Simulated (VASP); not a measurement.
# C: relaxation of the cell

C, Fd-3m (no. 227), 2 atoms in the cell. PBE; PAW potentials C (PBE set).

## Input

INCAR.step1:
```
SYSTEM = C
PREC = Accurate ; ENCUT = 720
EDIFF = 1E-8 ; ISMEAR = 0
SIGMA = 0.02 ; LREAL = .False.
LASPH = .True. ; ALGO = Normal
NELM = 120 ; LWAVE = .False.
LCHARG = .False. ; GGA = PE
IBRION = 2 ; ISIF = 3
NSW = 60 ; EDIFFG = -0.005
KPAR = 2
```

INCAR.step2, as INCAR.step1 but for:
```
- IBRION = 2
- EDIFFG = -0.005
+ IBRION = 1
+ EDIFFG = -0.001
```

KPOINTS:
```
k-points
0
Gamma
  14 14 14
```

POSCAR.step1:
```
C
1.0
    0.0000000000      1.7833700000      1.7833700000
    1.7833700000      0.0000000000      1.7833700000
    1.7833700000      1.7833700000      0.0000000000
C
2
Direct
    0.7500000000      0.7500000000      0.7500000000
    0.5000000000      0.5000000000      0.5000000000
```

Commands (each step's output is kept before the next begins):
```
cat potpaw_PBE.64/C/POTCAR > POTCAR
cp INCAR.step1 INCAR
cp POSCAR.step1 POSCAR
mpirun -np 2 vasp_std > vasp.out
cp CONTCAR POSCAR
cp INCAR.step2 INCAR
mpirun -np 2 vasp_std > vasp.out
```

## Result

- Volume (A^3): 11.384
- Pressure left (GPa): 0.01
- Ionic steps: 4
- SCF steps in all: 39

Ionic steps:

| Step | Energy (eV) | Volume (A^3/atom) | Pressure (GPa) | SCF steps |
|---|---|---|---|---|
| 1 | -18.19687 | 5.6718 | 1.57 | 13 |
| 2 | -18.19676 | 5.7176 | -1.93 | 7 |
| 3 | -18.19707 | 5.6921 | 0.01 | 6 |
| 4 | -18.19720 | 5.6921 | 0.01 | 13 |

The volume after each pass is 5.6921, 5.6921 A^3/atom.

VASP 6.6.1 took 19 s on 2 cores (Intel Xeon Platinum 8259CL @ 2.50GHz (Skylake/Cascade Lake)), a shared host.
